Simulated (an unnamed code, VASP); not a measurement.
## Cross-check of Ge (Germanium) between VASP and the unnamed code

One calculation is typed for both programs; each brings its own data sets. How far apart do they land? The structure shown comes from an earlier run, which isn't shown and may have moved the atoms alone.

Method: plane waves, with VASP 6.6.1 beside it; PBEsol, in the unnamed code.

## (1) The starting structure

It takes space group Fd-3m (No. 227, cubic). The conventional cell has a = 5.658 Å, b = 5.658 Å, c = 5.658 Å, α = 90.00°, β = 90.00°, γ = 90.00°. Nearest to Ge lie 4 Ge at 2.45 Å.

## (2) the unnamed code: elastic constants, PBEsol

The unnamed code runs on its default PAW (the set named soft_2) files.

Elastic constants are differences of stresses under small strains, so they test the stress and the mesh.

The input, input.yaml:

```yaml
crystal:
  lattice:
    - [0.0, 2.82891, 2.82891]
    - [2.82891, 0.0, 2.82891]
    - [2.82891, 2.82891, 0.0]
  atoms:
    - { symbol: Ge, position: [0.0, 0.0, 0.0] }
    - { symbol: Ge, position: [0.25, 0.25, 0.25] }
kpoints:
  mp_grid: { grid: [16, 16, 16] }
hamiltonian:
  xc: pbesol
scf:
  occupations: { method: fermi_dirac, width: 0.15 }
output:
  forces: true
  stress: true
  eigenvalues: true
elastic:
  mode: relaxed_ion
  amplitude: 0.01
```

On the command line:

```sh
> dft run input.yaml --threads 4 --pin off --max-ram 14336MiB --backend cpu --events-out ev --progress --plain --runs-dir out
```

Numbers of over 12 decimals in the logs are rounded to 6 here.

What it wrote:

```text
band count auto-derived: 19 (N_el = 28.0; filled up to band 14; 18 by the electrons, moments and atoms)
Engine: dft, aarch64-unknown-linux-gnu
Pseudopotentials: kind: paw
Pseudopotential: Ge, paw, valence charge 14, recommended cutoff 420 eV (normal), Ge.paw
Functional definition: PBEsol
  exchange = pbesol_x
  correlation = pbesol_c
Crystal: 2 atoms, lattice volume = 45.278 Å³
Basis set: ecut = 420 eV, 893 PW (Γ), exchange–correlation on 60×60×60 points (8 copies of the dense FFT grid, shifted against one another)
Bands: 19, of which v1, the nominal top of the filled ones, is band 14 counted from 1 (13 counted from 0)
Symmetry: 48 space group operations
Space group: Fd-3m (ITA 227), of the structure as read, at distance tolerance 3.6e-5 Å
k-points: 145 of 4096
Non-local potential: Ge, projectors of the file, l = 0: 2, l = 1: 2, l = 2: 3, l = 3: 1
PAW form: soft (Blöchl's): semilocal exchange-correlation on the pseudo side does not see the compensation charge
PAW frozen core: Ge, regenerated for the run's functional, and the local potential with it (the file was generated under x = pbe(κ = 0.804, μ = 0.219515), c = pbe(β = 0.066725))
PAW one-centre angular grid: Ge, 590 points (default); XC on 64 Gauss nodes
Initial density: superposition of atomic densities (neutral atoms: chi_scale 0, normalization atom), corrected by the library's trained network
Initial wavefunctions: pseudopotential atomic-orbital guess
Functional: x = pbesol(κ = 0.804, μ = 0.123457), c = pbesol(β = 0.046)
SCF iter   1: F=—  HF=-8506.997084 eV  |F-HF|=—  |Δ(HF+E_count)|=         —  Δρ=2.67e-3  dr2=3.83e-3  ethr=1.77e-3  ⟨swp⟩=5.3  Hψ=12819  notcnv=0
preconditioner: auto → Kerker (q_TF=auto, 2.518 Å⁻¹)  [metal: Δε(μ)=0.113 eV  Ē_g=24.259 eV  σ=0.150 eV  W_gap=0.18  n_scr=14 (ndim 8)  ℏωp=29.2 eV  f_vac=0.076  D(μ)=0.08/eV (n_scr^D=0)]
SCF iter   2: F=—  HF=-8506.995805 eV  |F-HF|=—  |Δ(HF+E_count)|=   1.28e-3  Δρ=1.92e-3  dr2=2.12e-3  ethr=1.37e-5  ⟨swp⟩=1.2  Hψ=3938  notcnv=0
SCF iter   3: F=—  HF=-8506.995930 eV  |F-HF|=—  |Δ(HF+E_count)|=   1.26e-4  Δρ=1.03e-3  dr2=2.78e-4  ethr=7.58e-6  ⟨swp⟩=2.0  Hψ=4788  notcnv=0
SCF iter   4: F=—  HF=-8506.995712 eV  |F-HF|=—  |Δ(HF+E_count)|=   2.19e-4  Δρ=4.06e-4  dr2=9.96e-5  ethr=9.91e-7  ⟨swp⟩=2.0  Hψ=4211  notcnv=0
SCF iter   5: F=—  HF=-8506.995755 eV  |F-HF|=—  |Δ(HF+E_count)|=   4.34e-5  Δρ=2.32e-4  dr2=1.36e-5  ethr=3.56e-7  ⟨swp⟩=2.0  Hψ=3339  notcnv=0
SCF iter   6: F=—  HF=-8506.995763 eV  |F-HF|=—  |Δ(HF+E_count)|=   7.54e-6  Δρ=2.98e-5  dr2=1.51e-7  ethr=4.86e-8  ⟨swp⟩=2.0  Hψ=4829  notcnv=0
SCF iter   7: F=—  HF=-8506.995763 eV  |F-HF|=—  |Δ(HF+E_count)|=   3.62e-7  Δρ=1.52e-5  dr2=4.09e-8  ethr=5.41e-10  ⟨swp⟩=2.0  Hψ=3402  notcnv=0
SCF iter   8: F=—  HF=-8506.995763 eV  |F-HF|=—  |Δ(HF+E_count)|=   2.99e-8  Δρ=4.36e-6  dr2=3.51e-9  ethr=1.46e-10  ⟨swp⟩=2.0  Hψ=4668  notcnv=0
SCF iter   9: F=—  HF=-8506.995763 eV  |F-HF|=—  |Δ(HF+E_count)|=   3.13e-9  Δρ=8.51e-7  dr2=1.38e-10  ethr=1.25e-11  ⟨swp⟩=2.0  Hψ=4745  notcnv=0
SCF iter  10: F=-8506.995763 eV  HF=-8506.995763 eV  |F-HF|=0.00e0  |Δ(HF+E_count)|=  1.40e-10  Δρ=1.17e-8  dr2=3.16e-14  ethr=1.00e-12  ⟨swp⟩=3.0  Hψ=12251  notcnv=0
SCF 1 converged in 10 iterations: F = -8506.995763 eV  dr2 = 3.16e-14
  greatest PAW one-centre occupation: 0.998 electrons in one spin orbital (limit 2), on the Ge atom at site 1 (counted from 0), in its partial waves of l = 2
Crystal: 2 atoms, lattice volume = 44.372 Å³
Basis set: ecut = 420 eV, 877 PW (Γ), exchange–correlation on 60×60×60 points (8 copies of the dense FFT grid, shifted against one another)
Symmetry: 16 space group operations
k-points: 349 of 4096
Initial density: handed on by an earlier stage of this run
Initial wavefunctions: those handed on with the density
iter 1 solved again at ethr=2.03e-6 eV; its pass at ethr=3.10e-3 eV (dr2=5.68e-4 eV) is discarded
SCF iter   1: F=—  HF=-8506.985126 eV  |F-HF|=—  |Δ(HF+E_count)|=         —  Δρ=1.19e-3  dr2=5.61e-4  ethr=2.03e-6  ⟨swp⟩=2.1  Hψ=40837  notcnv=0
preconditioner: auto → Kerker (q_TF=auto, 2.527 Å⁻¹)  [metal: Δε(μ)=0.151 eV  Ē_g=24.406 eV  σ=0.150 eV  W_gap=0.24  n_scr=14 (ndim 8)  ℏωp=29.5 eV  f_vac=0.046  D(μ)=0.08/eV (n_scr^D=0)]
SCF iter   2: F=—  HF=-8506.985129 eV  |F-HF|=—  |Δ(HF+E_count)|=   2.55e-6  Δρ=7.81e-4  dr2=2.85e-4  ethr=2.00e-6  ⟨swp⟩=1.0  Hψ=6630  notcnv=0
SCF iter   3: F=—  HF=-8506.985115 eV  |F-HF|=—  |Δ(HF+E_count)|=   1.34e-5  Δρ=1.43e-4  dr2=1.60e-5  ethr=1.02e-6  ⟨swp⟩=1.1  Hψ=6655  notcnv=0
SCF iter   4: F=—  HF=-8506.985123 eV  |F-HF|=—  |Δ(HF+E_count)|=   7.75e-6  Δρ=8.23e-5  dr2=1.95e-6  ethr=5.72e-8  ⟨swp⟩=2.0  Hψ=11522  notcnv=0
SCF iter   5: F=—  HF=-8506.985121 eV  |F-HF|=—  |Δ(HF+E_count)|=   1.72e-6  Δρ=2.06e-5  dr2=1.41e-7  ethr=6.95e-9  ⟨swp⟩=2.0  Hψ=11413  notcnv=0
[...]
SCF iter  10: F=—  HF=-8506.991075 eV  |F-HF|=—  |Δ(HF+E_count)|=  9.64e-11  Δρ=1.24e-7  dr2=6.81e-12  ethr=2.89e-13 (applied; sched 1.00e-12)  ⟨swp⟩=3.0  Hψ=21728  notcnv=0
SCF iter  11: F=—  HF=-8506.991075 eV  |F-HF|=—  |Δ(HF+E_count)|=  3.64e-12  Δρ=3.36e-8  dr2=7.75e-13  ethr=2.43e-14 (applied; sched 1.00e-12)  ⟨swp⟩=3.0  Hψ=21643  notcnv=0
SCF iter  12: F=—  HF=-8506.991075 eV  |F-HF|=—  |Δ(HF+E_count)|=  1.82e-12  Δρ=1.22e-8  dr2=1.20e-13  ethr=1.00e-12  ⟨swp⟩=4.0  Hψ=34988  notcnv=0
SCF iter  13: F=-8506.991075 eV  HF=-8506.991075 eV  |F-HF|=1.82e-12  |Δ(HF+E_count)|=  1.82e-12  Δρ=3.43e-9  dr2=7.42e-15  ethr=1.00e-12  ⟨swp⟩=4.0  Hψ=34009  notcnv=0
SCF 17 converged in 13 iterations: F = -8506.991075 eV  dr2 = 7.42e-15
relax step   1: F+E_penalty+E_count = -8506.99107460 eV  Δ(F+E_penalty+E_count) = +0.000e0 eV  max|allowed force component| = 1.768e-1 eV/Å  Δτ_max = 0.0000 Å  (13 SCF iters, accepted)
[...]
relax step   2: F+E_penalty+E_count = -8506.99250818 eV  Δ(F+E_penalty+E_count) = -1.434e-3 eV  max|allowed force component| = 2.211e-4 eV/Å  Δτ_max = 0.0081 Å  (10 SCF iters, accepted)
[...]
relax step   3: F+E_penalty+E_count = -8506.99250819 eV  Δ(F+E_penalty+E_count) = -2.245e-9 eV  max|allowed force component| = 2.922e-7 eV/Å  Δτ_max = 0.0000 Å  (5 SCF iters, accepted)
iter 1 solved again at ethr=1.00e-12 eV; its pass at ethr=3.10e-3 eV (dr2=7.50e-14 eV) is discarded
SCF iter   1: F=—  HF=-8506.992508 eV  |F-HF|=—  |Δ(HF+E_count)|=         —  Δρ=1.25e-8  dr2=5.68e-14  ethr=1.00e-12  ⟨swp⟩=1.5  Hψ=53965  notcnv=0
SCF iter   2: F=-8506.992508 eV  HF=-8506.992508 eV  |F-HF|=3.64e-12  |Δ(HF+E_count)|=   1.47e-7  Δρ=6.05e-9  dr2=2.76e-14  ethr=1.00e-12  ⟨swp⟩=2.9  Hψ=45648  notcnv=0
SCF 20 converged in 2 iterations: F = -8506.992508 eV  dr2 = 2.76e-14
SCF converged after 10 iterations
Free energy (F): -8506.995763 eV
Harris-Foulkes:  -8506.995763 eV  (|F-HF|=0.00e0)
Internal energy: -8506.988409 eV  (E = F + TS)
E sigma→0 (E₀):  -8506.992086 eV
Entropy (-TS):   -0.007354 eV (-3.677 meV/atom)
Fermi energy:    8.520735 eV
--- Per-component energies (eV) ---
  E_band       = -302.524548
  E_kinetic    = 223.250754
  E_local      = -4944.107035  (includes V_loc(G=0)·N_el)
  E_nonlocal   = 840.341739
  E_hartree    = 2167.087840
  E_xc         = -150.034100
  E_vxc        = -129.589680  (∫ρ·V_xc dr)
  E_paw        = -3958.229474  (= ΣΔE_a)
  E_vpaw       = -626.596716  (= ΣTr[D̂ρ^β])
  E_aug_tail   = 0.000703  (compensation charges beyond the density's cutoff)
  E_ewald      = -2687.134708
  E_core_change = 1.835872  (= ΣΔE_core)
  E_smearing   = -0.007354  (= −TS)
  E_closure    = -0.000000  (closes the sum)
  Σ components = -8506.995763   (vs F -8506.995763, Δ=0.00e0)
--- Forces (eV/Å), atoms counted from 1 ---
  atom   1  Ge    -0.00000000    -0.00000000    -0.00000000
  atom   2  Ge    -0.00000000     0.00000000    -0.00000000
  max |Σ_I F_I| component: 1.11e-16 eV/Å
--- Stress (GPa, compression-positive) ---
        0.705835      -0.000000      -0.000000
        0.000000       0.705835       0.000000
       -0.000000       0.000000       0.705835
  P = ⅓ Tr σ = 0.7058 GPa (7.058 kbar)
--- Band table (eV; the first three rows and the last of 145) ---
  k-point 0: bands = [... 10 lower, -4.3560, 8.4211, 8.4387, 8.4387, 8.4387, 10.9661, 10.9661, 10.9661, ... 1 higher]
  k-point 1: bands = [... 10 lower, -4.3081, 7.2892, 8.3397, 8.3397, 9.2398, 11.0976, 11.0976, 11.1670, ... 1 higher]
  k-point 2: bands = [... 10 lower, -4.1653, 6.0648, 8.1018, 8.1018, 9.4350, 11.4158, 11.4158, 11.8839, ... 1 higher]
  k-point 144: bands = [... 10 lower, -0.3622, -0.3622, 4.5027, 4.5027, 12.7206, 12.7206, 13.0723, 13.0723, ... 1 higher]
--- Elastic constants: 2 strain directions × 4 members + reference (group order 48) ---
  dense FFT box of the reference and of every strained cell: 30×30×30
  strains applied: 11, 23; error gains: componentwise 1.00 (the most a stress slope's error grows in a printed constant), spectral 1.73 (1 for all six strains in a standard setting)
  C = ∂σ_k/∂η_j (tension-positive GPa; Voigt order 11 22 33 23 13 12):
       115.856     47.028     47.028     -0.000      0.000     -0.000
        47.028    115.856     47.028     -0.000     -0.000     -0.000
        47.028     47.028    115.856      0.000      0.000     -0.000
         0.000      0.000      0.000     57.284      0.000     -0.000
         0.000      0.000     -0.000      0.000     57.284     -0.000
        -0.000      0.000      0.000     -0.000     -0.000     57.284
  reference stress σ⁰ (GPa):     -0.706     -0.706     -0.706     -0.000      0.000     -0.000
  C* (energy form; C + prestress term) asymmetry max|C*_kj − C*_jk| = 7.105e-15 GPa — a small one proves nothing (zero by symmetry where the batch's group is 432, −43m or m−3m); a large one is finite-difference/SCF noise where every solve meets its electron count
  moduli (Voigt/Reuss/Hill, GPa): K = 69.97/69.97/69.97   G = 48.14/45.25/46.70   E = 114.59   ν = 0.227
  mechanically stable: yes (min eigenvalue of sym C = 57.28 GPa)
  strain η (Voigt 11):  stress-route row diagonal C_11 = 115.86 GPa, energy-path curvature d²(F+E_count+ΔE)/dδ²/Ω₀ = 115.97 GPa
    cells at ±δ against ±2δ: C11 115.79 and 115.60 GPa, apart by 0.17 % of the column's largest entry
         δ    σ_11 (GPa)             F (eV)   n_scf  n_hpsi   n_pw
    -2.000e-2      -3.0788       -8506.9851216      10  144476    895   relax 0 steps, max|allowed force component| 5.55e-17 eV/Å
    -1.000e-2      -1.8789       -8506.9921184       8  145842    901   relax 0 steps, max|allowed force component| 5.55e-17 eV/Å
     1.000e-2       0.4369       -8506.9961351       9  153448    912   relax 0 steps, max|allowed force component| 5.55e-17 eV/Å
     2.000e-2       1.5450       -8506.9933215      10  144546    926   relax 0 steps, max|allowed force component| 5.55e-17 eV/Å
  strain η (Voigt 23):  stress-route row diagonal C_44 = 57.28 GPa, energy-path curvature d²(F+E_count+ΔE)/dδ²/Ω₀ = 57.68 GPa
    cells at ±δ against ±2δ: C44 57.26 and 57.18 GPa, apart by 0.14 % of the column's largest entry
         δ    σ_23 (GPa)             F (eV)   n_scf  n_hpsi   n_pw
    -2.000e-2      -1.1436       -8506.9925082       2  103159    905   relax 3 steps, max|allowed force component| 1.74e-5 eV/Å
    -1.000e-2      -0.5726       -8506.9949497       2  103014    905   relax 3 steps, max|allowed force component| 7.77e-8 eV/Å
     1.000e-2       0.5726       -8506.9949497       2  102994    905   relax 2 steps, max|allowed force component| 3.15e-5 eV/Å
     2.000e-2       1.1436       -8506.9925082       2  108297    905   relax 3 steps, max|allowed force component| 2.92e-7 eV/Å
```

Elapsed: 3.2 min, on 4 threads of Arm Neoverse N1, shared host; peak memory 0.77 GiB.

The column dr2 measures how far the density is from self-consistency, as an energy; F and HF (Harris–Foulkes) agree once it is small.

[end of part 1 of 2]

[Lines on the potential files, build, host, timing and source positions are cut from VASP's logs without a mark.]

[Logs are printed without paths, hosts, clocks, repeated set-up lines and the standing remarks that a program may print on its own settings, such as how far it seeks lower states.]

[Hosts, paths, dates, database ids (printed as entryN), source tags and the programs' standing remarks are cut or masked in the printed files.]

[VASP runs that did not converge can be left out without a line of their own.]
